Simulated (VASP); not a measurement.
# SrCd (Pmmm) in VASP: notebook

Runs on SrCd. Level: PBEsol. Tasks: single point.

All numbers are computed with VASP 6.6.1; they aren't measurements. Logs are shortened: lines on timing, memory, paths and dates and some standing lists are left out, and cuts for length are marked.

### Step 1. The cell of the first run

The structure is orthorhombic, space group Pmmm (No. 47). Conventional cell: a = 3.553 Å, b = 4.003 Å, c = 4.453 Å, α = 90.00°, β = 90.00°, γ = 90.00°. Sr (site symmetry mmm) has 8 Cd at 3.48 Å and 6 Sr at 3.55 to 4.45 Å within 4.6 Å. Within 4.6 Å of Cd (site symmetry mmm) lie 8 Sr at 3.48 Å and 6 Cd at 3.55 to 4.45 Å.

### Step 2. Single point, PBEsol (strain +0.1125 x Voigt [1, -1, 0, 0, 0, 0])

File INCAR:

```
  PREC = Accurate
  ENCUT = 520
  EDIFF = 1E-6
  ISMEAR = 0
  SIGMA = 0.15
  LREAL = F
  LASPH = T
  NELM = 80
  ALGO = Fast
  ISIF = 2
  LWAVE = F
  LCHARG = T
  GGA = PS
  LELF = T
  LVHAR = T
  NBANDS = 18
```

File KPOINTS:

```
Automatic mesh
0
Gamma
  12 12 12
```

File POSCAR:

```
SrCd
1.0
    4.4533375000      0.0000000000      0.0000000000
    0.0000000000      3.5526625000      0.0000000000
    0.0000000000      0.0000000000      4.0030000000
Sr Cd
1 1
Direct
    0.5000000000      0.5000000000      0.5000000000
    0.0000000000      0.0000000000      0.0000000000
```

Potentials or basis: VASP PAW PBE potentials, release 64 (Sr_sv, Cd).

Command:

```console
cat potpaw_PBE.64/Sr_sv/POTCAR potpaw_PBE.64/Cd/POTCAR > POTCAR
mpirun -np 1 vasp_std > vasp.out
```

OUTCAR:

```text
PREC = Accurate
   ENCUT = 520
   EDIFF = 1E-6
   ISMEAR = 0
   LREAL = F
   LASPH = T
   NELM = 80
   ISIF = 2
   GGA = PS

 ion  position               nearest neighbor table
   1  0.500  0.500  0.500-   2 3.48   2 3.48   2 3.48   2 3.48   2 3.48   2 3.48   2 3.48   2 3.48

   2  0.000  0.000  0.000-   1 3.48   1 3.48   1 3.48   1 3.48   1 3.48   1 3.48   1 3.48   1 3.48

  LATTYP: Found a simple orthorhombic cell.
 ALAT       =     3.5526625000
 B/A-ratio  =     1.1267605634
 C/A-ratio  =     1.2535211268

  Lattice vectors:

 A1 = (   0.0000000000,   3.5526625000,   0.0000000000)
 A2 = (   0.0000000000,   0.0000000000,   4.0030000000)
 A3 = (   4.4533375000,   0.0000000000,   0.0000000000)

Analysis of symmetry for initial positions (statically):
=====================================================================
 Subroutine PRICEL returns:
 Original cell was already a primitive cell.

 Routine SETGRP: Setting up the symmetry group for a
 simple orthorhombic supercell.

 Subroutine GETGRP returns: Found  8 space group operations
 (whereof  8 operations were pure point group operations)
 out of a pool of  8 trial point group operations.

The static configuration has the point symmetry D_2h.

Analysis of symmetry for dynamics (positions and initial velocities):
=====================================================================
 Subroutine PRICEL returns:
 Original cell was already a primitive cell.

 Routine SETGRP: Setting up the symmetry group for a
 simple orthorhombic supercell.

 Subroutine GETGRP returns: Found  8 space group operations
 (whereof  8 operations were pure point group operations)
 out of a pool of  8 trial point group operations.

The dynamic configuration has the point symmetry D_2h.

 Subroutine INISYM returns: Found  8 space group operations
 (whereof  8 operations are pure point group operations),
 and found     1 'primitive' translations

----------------------------------------------------------------------------------------

                                     Primitive cell

  volume of cell :      63.3323

  direct lattice vectors                    reciprocal lattice vectors
[... 80 lines left out ...]
   ICHARG =      2    charge: 1-file 2-atom 10-const
   ISPIN  =      1    spin polarized calculation?
   LNONCOLLINEAR =      F non collinear calculations
   LSORBIT =      F    spin-orbit coupling
   LASPH  =      T    aspherical Exc in radial PAW
   ENCUT  =  520.0 eV  38.22 Ry    6.18 a.u.   8.28  6.61  7.44*2*pi/ulx,y,z
   NELM   =     80;   NELMIN=  2; NELMDL= -5     # of ELM steps
   EDIFF  = 0.1E-05   stopping-criterion for ELM
   LREAL  =      F    real-space projection
   EDIFFG = 0.1E-04   stopping-criterion for IOM
   NSW    =      0    number of steps for IOM
   IBRION =     -1    ionic relax: 0-MD 1-quasi-New 2-CG
   NFREE  =      0    steps in history (QN), initial steepest desc. (CG)
   ISIF   =      2    stress and relaxation
   ISYM   =      2    0-nonsym 1-usesym 2-fastsym
   POTIM  = 0.5000    time-step for ionic-motion
   TEBEG  =    0.0;   TEEND  =   0.0 temperature during run
   PSTRESS=    0.0 pullay stress
   NELECT =      22.0000    total number of electrons
   NUPDOWN=      -1.0000    fix difference up-down
   EMIN   =  10.00;   EMAX   =-10.00  energy-range for DOS
   EFERMI =   0.00;   METHOD = LEGACY
   ISMEAR =     0;   SIGMA  =   0.15  broadening in eV -4-tet -1-fermi 0-gaus
   EFERMI_NEDOS =   21; number of points for ismear=-14 and -15
   IALGO  =     68    algorithm
   IMIX   =      4    mixing-type and parameters
     AMIX     =   0.40;   BMIX     =  1.00
     AMIX_MAG =   1.60;   BMIX_MAG =  1.00
  volume/ion in A,a.u.               =      31.67       213.69
  Fermi-wavevector in a.u.,A,eV,Ry     =   1.150820  2.174734 18.019370  1.324386
  Thomas-Fermi vector in A             =   2.287481
   LORBIT       =      0    0 simple, 1 ext, 2 COOP (PROOUT), +10 PAW based schemes
   GGA     = PS    functional components
   LHFCALC =     F    Hartree Fock is set to
   AEXX    =    0.0000 exact exchange contribution
   IVDW    =     0    specifies the selected vdW correction
   LEPSILON=     F    determine dielectric tensor
   LRPA    =     F    only Hartree local field effects (RPA)
 non-spin polarized calculation
 RMM-DIIS sequential band-by-band and
 Gauss-broadening in eV      SIGMA  =   0.15
  energy-cutoff  :      520.00
  volume of cell :       63.33
 maximum number of plane-waves:      1734
 NGX is ok and might be reduce to    36
   NGX = 17   NGY = 13   NGZ = 15

 number of electron      22.0000003 magnetization

 Free energy of the ion-electron system (eV)
  ---------------------------------------------------
  ext. energy  EPLUGINS =         0.00000000
  ---------------------------------------------------
  free energy    TOTEN  =        -3.57098694 eV

  energy without entropy =       -3.55233996  energy(sigma->0) =       -3.56166345

 E-fermi :   2.2072     XC(G=0):  -9.3411

 val. band max:        2.2045617416   @ k =   0.4167   0.3333   0.3333
 cond. band min:       2.2131445700   @ k =   0.2500   0.4167   0.3333
 fundamental gap:      0.0085828284
 Fermi energy:         2.2071527623

 k-point     1 :       0.0000    0.0000    0.0000
  band No.  band energies     occupation
      1     -33.5310      2.00000
      2     -15.5310      2.00000
      3     -15.4660      2.00000
      4     -15.3579      2.00000
      5      -6.4516      2.00000
      6      -6.3687      2.00000
[... 481 lines left out ...]
      5      -6.3327      2.00000
      6      -6.2687      2.00000
[... 10 lines left out ...]
     17       7.6222      0.00000
     18       9.5969      0.00000

 [... further k-points ...]

------------------------ aborting loop because EDIFF is reached ----------------------------------------

  FORCE on cell =-STRESS in cart. coord.  units (eV):
  Direction    XX          YY          ZZ          XY          YZ          ZX
  --------------------------------------------------------------------------------------
  -------------------------------------------------------------------------------------
  Total       -0.9439108      1.1045088     -0.3537781      0.0000000      0.0000000      0.0000000
  in kB      -23.8790127     27.9418158     -8.9498634      0.0000000      0.0000000      0.0000000
  external PRESSURE =      -1.6290201 kB  Pullay stress =       0.0000000 kB

 VOLUME and BASIS-vectors are now :
 -----------------------------------------------------------------------------
  energy-cutoff  :      520.00
  volume of cell :       63.33
      direct lattice vectors                 reciprocal lattice vectors
     4.453337500  0.000000000  0.000000000     0.224550688  0.000000000  0.000000000
     0.000000000  3.552662500  0.000000000     0.000000000  0.281479032  0.000000000
     0.000000000  0.000000000  4.003000000     0.000000000  0.000000000  0.249812641

 POSITION                                       TOTAL-FORCE (eV/Angst)
 -----------------------------------------------------------------------------------
      2.22667      1.77633      2.00150         0.000000      0.000000      0.000000
      0.00000      0.00000      0.00000         0.000000      0.000000      0.000000
 -----------------------------------------------------------------------------------
    total drift:                                0.000000      0.000000      0.000000

  FREE ENERGIE OF THE ION-ELECTRON SYSTEM (eV)
  ---------------------------------------------------
  free  energy   TOTEN  =        -3.5709869385 eV

  energy  without entropy=       -3.5523399580  energy(sigma->0) =       -3.56166345
```

OSZICAR:

```text
N       E                     dE             d eps       ncg     rms          rms(c)
DAV:   1     0.134745376341E+03    0.13475E+03   -0.11344E+04 12452   0.113E+03
DAV:   2     0.298493179116E+01   -0.13176E+03   -0.12796E+03 13344   0.284E+02
DAV:   3    -0.363550454010E+01   -0.66204E+01   -0.65790E+01 21142   0.548E+01
DAV:   4    -0.375225269526E+01   -0.11675E+00   -0.11648E+00 14748   0.491E+00
DAV:   5    -0.375374223851E+01   -0.14895E-02   -0.14890E-02 16672   0.443E-01    0.177E+01
RMM:   6    -0.357908370802E+01    0.17466E+00   -0.51921E-01 12717   0.518E+00    0.949E+00
RMM:   7    -0.357190165058E+01    0.71821E-02   -0.76697E-02 14029   0.174E+00    0.148E+00
RMM:   8    -0.357078903947E+01    0.11126E-02   -0.12424E-02 15866   0.102E+00    0.208E-01
RMM:   9    -0.357090911110E+01   -0.12007E-03   -0.20051E-03 17342   0.277E-01    0.642E-02
RMM:  10    -0.357095544630E+01   -0.46335E-04   -0.44313E-04 18619   0.131E-01    0.316E-02
RMM:  11    -0.357097924641E+01   -0.23800E-04   -0.12202E-04 19689   0.496E-02    0.195E-02
RMM:  12    -0.357098414994E+01   -0.49035E-05   -0.45872E-05 19521   0.287E-02    0.474E-03
RMM:  13    -0.357098597587E+01   -0.18259E-05   -0.15736E-05 16520   0.142E-02    0.319E-03
RMM:  14    -0.357098693849E+01   -0.96262E-06   -0.63552E-06 13462   0.912E-03
   1 F= -.35709869E+01 E0= -.35616634E+01  d E =-.186470E-01
```

stdout:

```text
POSCAR found type information on POSCAR SrCd
 POSCAR found :  2 types and       2 ions
 scaLAPACK will be used
 -----------------------------------------------------------------------------
|                                                                             |
|                                                                             |
|     You enforced a specific xc type in the INCAR file but a different       |
|     I HOPE YOU KNOW WHAT YOU ARE DOING!                                     |
|                                                                             |
 -----------------------------------------------------------------------------

 LDA part: xc-table for (Slater+PW92), standard interpolation
 POSCAR, INCAR and KPOINTS ok, starting setup
 FFT: planning ... GRIDC
 FFT: planning ... GRID_SOFT
 FFT: planning ... GRID
 WAVECAR not read
 entering main loop
WARNING in EDDRMM: call to ZHEGV failed, returncode =   8  4     11
WARNING in EDDRMM: call to ZHEGV failed, returncode =   8  4     13
WARNING in EDDRMM: call to ZHEGV failed, returncode =   6  3     10
WARNING in EDDRMM: call to ZHEGV failed, returncode =   6  3     10
WARNING in EDDRMM: call to ZHEGV failed, returncode =   6  3     11
WARNING in EDDRMM: call to ZHEGV failed, returncode =   6  3     14
WARNING in EDDRMM: call to ZHEGV failed, returncode =   8  4     13
WARNING in EDDRMM: call to ZHEGV failed, returncode =   6  3     11
```

Wall time 3.2 min (1 thread of AMD EPYC 9R45 (Zen 5), shared host); peak memory 0.47 GiB.

What came out:

| Quantity | Value |
| --- | --- |
| Free energy | -3.5710 eV |
| Pressure | -0.2 GPa |
| Band gap on the k mesh | zero (bands 11 and 12 overlap by 1.93 eV) |

Stress tensor (GPa, compression positive):
```
-2.39  0.00  0.00
 0.00  2.79  0.00
 0.00  0.00 -0.89
```

Caveat: the cell differs from its parent crystal (strain +0.1125 x Voigt [1, -1, 0, 0, 0, 0]); the stress differs along the axes, from -2 to 3 GPa; the PAW data sets were made with another functional, which shifts forces and pressure a little.

(Part 1 of 2 ends here.)
